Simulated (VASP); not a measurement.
# La5Ge14Ru5 (a cell with a defect) in VASP: settings compared, part 2 of 2

VASP 6.6.1. The steps go on from the part before.

### 3 Relaxation of the atoms, PBEsol

Contents of INCAR:

```
PREC = Accurate
ENCUT = 520
EDIFF = 1E-6
ISMEAR = 0
SIGMA = 0.05
LREAL = Auto
LASPH = True
NELM = 60
ALGO = Normal
ISIF = 2
LWAVE = False
LCHARG = False
GGA = PS
IBRION = 2
NSW = 60
EDIFFG = -0.03
KPAR = 4
```

Contents of KPOINTS:

```
regular mesh
0
Gamma
  3 3 3
```

Contents of POSCAR:

```
La5Ge14Ru5
1.0
   -6.5899180904     -2.1966393635      5.0442446750
   -2.1966393635      6.5899180904     -5.0442446750
    2.1966393635     -6.5899180904     -5.0442446750
Ge La Ru
14 5 5
Direct
    0.0000000000      0.5756306053      0.5756306053
    0.2000000000      0.3756306053      0.9756306053
    0.8000000000      0.7756306053      0.1756306053
    0.6000000000      0.9756306053      0.7756306053
    0.5000000000      0.7403585912      0.2403585912
    0.1000000000      0.1403585912      0.4403585912
    0.3000000000      0.9403585912      0.8403585912
    0.9000000000      0.3403585912      0.0403585912
    0.7000000000      0.5403585912      0.6403585912
    0.7000000000      0.0403585912      0.1403585912
    0.3000000000      0.4403585912      0.3403585912
    0.5000000000      0.2403585912      0.7403585912
    0.1000000000      0.6403585912      0.9403585912
    0.9000000000      0.8403585912      0.5403585912
    0.4000000000      0.6010456191      0.8010456191
    0.0000000000      0.0010456191      0.0010456191
    0.2000000000      0.8010456191      0.4010456191
    0.8000000000      0.2010456191      0.6010456191
    0.6000000000      0.4010456191      0.2010456191
    0.4000000000      0.9416075832      0.1416075832
    0.0000000000      0.3416075832      0.3416075832
    0.2000000000      0.1416075832      0.7416075832
    0.8000000000      0.5416075832      0.9416075832
    0.6000000000      0.7416075832      0.5416075832
```

Potentials or basis: VASP PAW PBE potentials, release 64 (Ge_d, La, Ru_pv).

Launch:

```console
$ cat potpaw_PBE.64/Ge_d/POTCAR potpaw_PBE.64/La/POTCAR potpaw_PBE.64/Ru_pv/POTCAR > POTCAR
$ mpirun -np 4 vasp_std > vasp.out
```

OUTCAR:

```text
PREC = Accurate
   ENCUT = 520
   EDIFF = 1E-6
   ISMEAR = 0
   LREAL = Auto
   LASPH = True
   NELM = 60
   ISIF = 2
   GGA = PS
   IBRION = 2
   NSW = 60
   EDIFFG = -0.03

 ion  position               nearest neighbor table
   1  0.000  0.576  0.576-  21 2.36   9 2.75   7 2.75  13 2.75  14 2.75  17 3.20  18 3.20  19 3.20
                            15 3.20
   2  0.200  0.376  0.976-  22 2.36  13 2.75   5 2.75   8 2.75  11 2.75  15 3.20  19 3.20  18 3.20
                            16 3.20
   3  0.800  0.776  0.176-  23 2.36  10 2.75  14 2.75   5 2.75   6 2.75  19 3.20  15 3.20  16 3.20
                            17 3.20
   4  0.600  0.976  0.776-  24 2.36  10 2.75   8 2.75  12 2.75   7 2.75  16 3.20  17 3.20  15 3.20
                            18 3.20
   5  0.500  0.740  0.240-  24 2.42  20 2.42   3 2.75   2 2.75  15 3.26  19 3.26
   6  0.100  0.140  0.440-  22 2.42  21 2.42   3 2.75  17 3.26  16 3.26
   7  0.300  0.940  0.840-  22 2.42  20 2.42   1 2.75   4 2.75  17 3.26  15 3.26
   8  0.900  0.340  0.040-  23 2.42  21 2.42   4 2.75   2 2.75  18 3.26  16 3.26
   9  0.700  0.540  0.640-  24 2.42  23 2.42   1 2.75  18 3.26  19 3.26
  10  0.700  0.040  0.140-  21 2.42  20 2.42   3 2.75   4 2.75  16 3.26  15 3.26
  11  0.300  0.440  0.340-  21 2.42  24 2.42   2 2.75  16 3.26  19 3.26
  12  0.500  0.240  0.740-  22 2.42  23 2.42   4 2.75  17 3.26  18 3.26
  13  0.100  0.640  0.940-  20 2.42  23 2.42   2 2.75   1 2.75  15 3.26  18 3.26
  14  0.900  0.840  0.540-  24 2.42  22 2.42   3 2.75   1 2.75  19 3.26  17 3.26
  15  0.400  0.601  0.801-   2 3.20   3 3.20   1 3.20   4 3.20   5 3.26  13 3.26  10 3.26   7 3.26
                            20 3.44  22 3.50  21 3.50  23 3.50  24 3.50
  16  0.000  0.001  0.001-   4 3.20   3 3.20   2 3.20  10 3.26  11 3.26   6 3.26   8 3.26  21 3.44
                            20 3.50  22 3.50  24 3.50  23 3.50
  17  0.200  0.801  0.401-   1 3.20   4 3.20   3 3.20   6 3.26  12 3.26   7 3.26  14 3.26  22 3.44
                            24 3.50  21 3.50  20 3.50  23 3.50
  18  0.800  0.201  0.601-   1 3.20   2 3.20   4 3.20   9 3.26   8 3.26  12 3.26  13 3.26  23 3.44
                            24 3.50  20 3.50  21 3.50  22 3.50
  19  0.600  0.401  0.201-   3 3.20   2 3.20   1 3.20   5 3.26  14 3.26   9 3.26  11 3.26  24 3.44
                            23 3.50  22 3.50  21 3.50  20 3.50
  20  0.400  0.942  0.142-   7 2.42  13 2.42   5 2.42  10 2.42  15 3.44  16 3.50  18 3.50  19 3.50
                            17 3.50
  21  0.000  0.342  0.342-   1 2.36  11 2.42  10 2.42   6 2.42   8 2.42  16 3.44  15 3.50  17 3.50
                            18 3.50  19 3.50
  22  0.200  0.142  0.742-   2 2.36   7 2.42   6 2.42  12 2.42  14 2.42  17 3.44  19 3.50  15 3.50
                            16 3.50  18 3.50
[... 223 lines left out ...]
  --------------------------------------------------------------------------------------
  -------------------------------------------------------------------------------------
  Total       -2.3016852     -2.3016852     -5.9962555      0.0000001      0.0000000      0.0000000
  in kB       -7.5755270     -7.5755270    -19.7354507      0.0000002      0.0000000      0.0000000
  external PRESSURE =     -11.6288349 kB  Pullay stress =       0.0000000 kB
[... 155 lines left out ...]
  FREE ENERGIE OF THE ION-ELECTRON SYSTEM (eV)
  ---------------------------------------------------
  free  energy   TOTEN  =      -160.9824400492 eV

  energy  without entropy=     -160.9706298550  energy(sigma->0) =     -160.97653495

[... ionic steps 4 to 7 ...]

--------------------------------------- Ionic step        8  -------------------------------------------

 number of electron     321.0000010 magnetization

------------------------ aborting loop because EDIFF is reached ----------------------------------------
[... 111 lines left out ...]
--------------------------------------- Ionic step       10  -------------------------------------------

 number of electron     321.0000006 magnetization

 Free energy of the ion-electron system (eV)
  ---------------------------------------------------
  ext. energy  EPLUGINS =         0.00000000
  ---------------------------------------------------
  free energy    TOTEN  =      -161.00522787 eV

  energy without entropy =     -160.99361595  energy(sigma->0) =     -160.99942191

 E-fermi :   8.0451     XC(G=0): -11.4283

 val. band max:        8.0417098669   @ k =  -0.3333   0.3333   0.3333
 cond. band min:       8.0837500364   @ k =  -0.3333   0.3333   0.3333
 fundamental gap:      0.0420401695
 Fermi energy:         8.0451270440

 k-point     1 :       0.0000    0.0000    0.0000
  band No.  band energies     occupation
      1     -34.1188      2.00000
      2     -34.1172      2.00000
      3     -34.1172      2.00000
      4     -34.1169      2.00000
      5     -34.0989      2.00000
      6     -34.0978      2.00000
[... 1039 lines left out ...]
    171       9.9812      0.00000
    172      10.0241      0.00000
 [bands above 172 left out]

------------------------ aborting loop because EDIFF is reached ----------------------------------------

  FORCE on cell =-STRESS in cart. coord.  units (eV):
  Direction    XX          YY          ZZ          XY          YZ          ZX
  --------------------------------------------------------------------------------------
  -------------------------------------------------------------------------------------
  Total       -2.0206159     -2.0206159     -8.1505519     -0.0000001      0.0000000      0.0000000
  in kB       -6.6504445     -6.6504445    -26.8258773     -0.0000005      0.0000000      0.0000000
  external PRESSURE =     -13.3755888 kB  Pullay stress =       0.0000000 kB
[... 39 lines left out ...]
  FREE ENERGIE OF THE ION-ELECTRON SYSTEM (eV)
  ---------------------------------------------------
  free  energy   TOTEN  =      -161.0052278711 eV

  energy  without entropy=     -160.9936159530  energy(sigma->0) =     -160.99942191

 reached required accuracy - stopping structural energy minimisation
```

Wall time 35 min (4 MPI ranks of AMD EPYC 9R45 (Zen 5), shared host); peak memory 0.84 GiB.

What came out:

| Property | Result |
| --- | --- |
| Free energy | -161.0052 eV |
| Energy gained by relaxing | 2.5 meV/atom |
| Ionic steps | 10 |
| Pressure after relaxing | -1.3 GPa |
| Largest force after relaxing | 0.020 eV/Å |
| Band gap on the k mesh | zero (an odd number of electrons rules out a gap without spin polarisation) |

Forces on the atoms (eV/Å):
```
Ge  -0.004 -0.005  0.008
Ge  -0.005  0.004  0.008
Ge   0.004  0.005  0.008
Ge   0.005 -0.004  0.008
Ge   0.000 -0.001 -0.003
Ge  -0.008 -0.008  0.001
Ge   0.000  0.001 -0.003
Ge   0.000  0.000  0.005
Ge   0.008  0.008  0.001
Ge  -0.001  0.000 -0.003
Ge   0.008 -0.008  0.001
Ge  -0.008  0.008  0.001
Ge   0.001  0.000 -0.003
Ge   0.000  0.000  0.005
La   0.000  0.000  0.015
La   0.005  0.007 -0.011
La   0.007 -0.005 -0.011
La  -0.005 -0.007 -0.011
La  -0.007  0.005 -0.011
Ru   0.000  0.000 -0.020
Ru  -0.010  0.000  0.003
Ru   0.000  0.010  0.003
Ru   0.010  0.000  0.003
Ru   0.000 -0.010  0.003
```

Step by step:
```
step  energy change (eV)  largest force (eV/Å)  pressure (GPa)
   1              0.0000                0.3810           -1.16
   2             -0.0330                0.1662           -1.18
   3             -0.0367                0.2445           -1.18
   4             -0.0480                0.1191           -1.24
   5             -0.0528                0.0911           -1.30
   6             -0.0566                0.0465           -1.31
   7             -0.0567                0.0524           -1.30
   8             -0.0582                0.0359           -1.31
   9             -0.0586                0.0461           -1.32
  10             -0.0594                0.0199           -1.34
```

Final structure:
```
Ge La Ru
1.0
    -6.58992   -2.19664    5.04424
    -2.19664    6.58992   -5.04424
     2.19664   -6.58992   -5.04424
Ge La Ru
14 5 5
Cartesian
  -6.5874 -2.1994 -0.7705
  -0.0028 -4.3958 -5.8147
  -6.5924 2.1994 -0.7705
  -4.3905 0.0025 -5.8147
  -4.3829 2.2044 -2.4618
  0.0253 -2.1944 -2.3967
  -2.2070 -0.0078 -7.5061
  -6.5899 0.0000 2.6181
  -4.4186 -2.1989 -2.3967
  -4.3855 -2.2070 2.5824
  -2.1989 0.0253 -2.3967
  -2.1944 -4.4186 -2.3967
  -0.0078 -2.1862 -7.5061
  -6.5899 0.0000 -2.4261
  -2.1966 -2.1966 -5.0789
  -6.5861 -2.1898 -5.0281
  -2.1898 2.1929 -5.0281
  -4.3971 -4.4001 0.0162
  -4.4001 0.0038 0.0162
  -4.3933 4.3933 -3.4869
  -0.0275 -0.0230 -3.4399
  -0.0230 -4.3657 -3.4399
  -4.3657 -4.3703 -3.4399
  -4.3703 -0.0275 -3.4399
```

Levels at points of the mesh, in eV from the Fermi level:
```
           k point  band 157  band 158  band 159  band 160  band 161  band 162  band 163  band 164
(0.00, 0.00, 0.00)     -0.36     -0.29     -0.29     -0.05      0.12      0.12      0.13      0.87
```

Caveat: the PAW data sets were made with another functional, which shifts forces and pressure a little; spin-orbit coupling is left out, which moves the levels of the heavy elements; an odd number of electrons without spin polarisation forces a metal; a magnetic or distorted state may lie lower.

The gap in the log of VASP goes by the Fermi energy; the results here count the filled bands.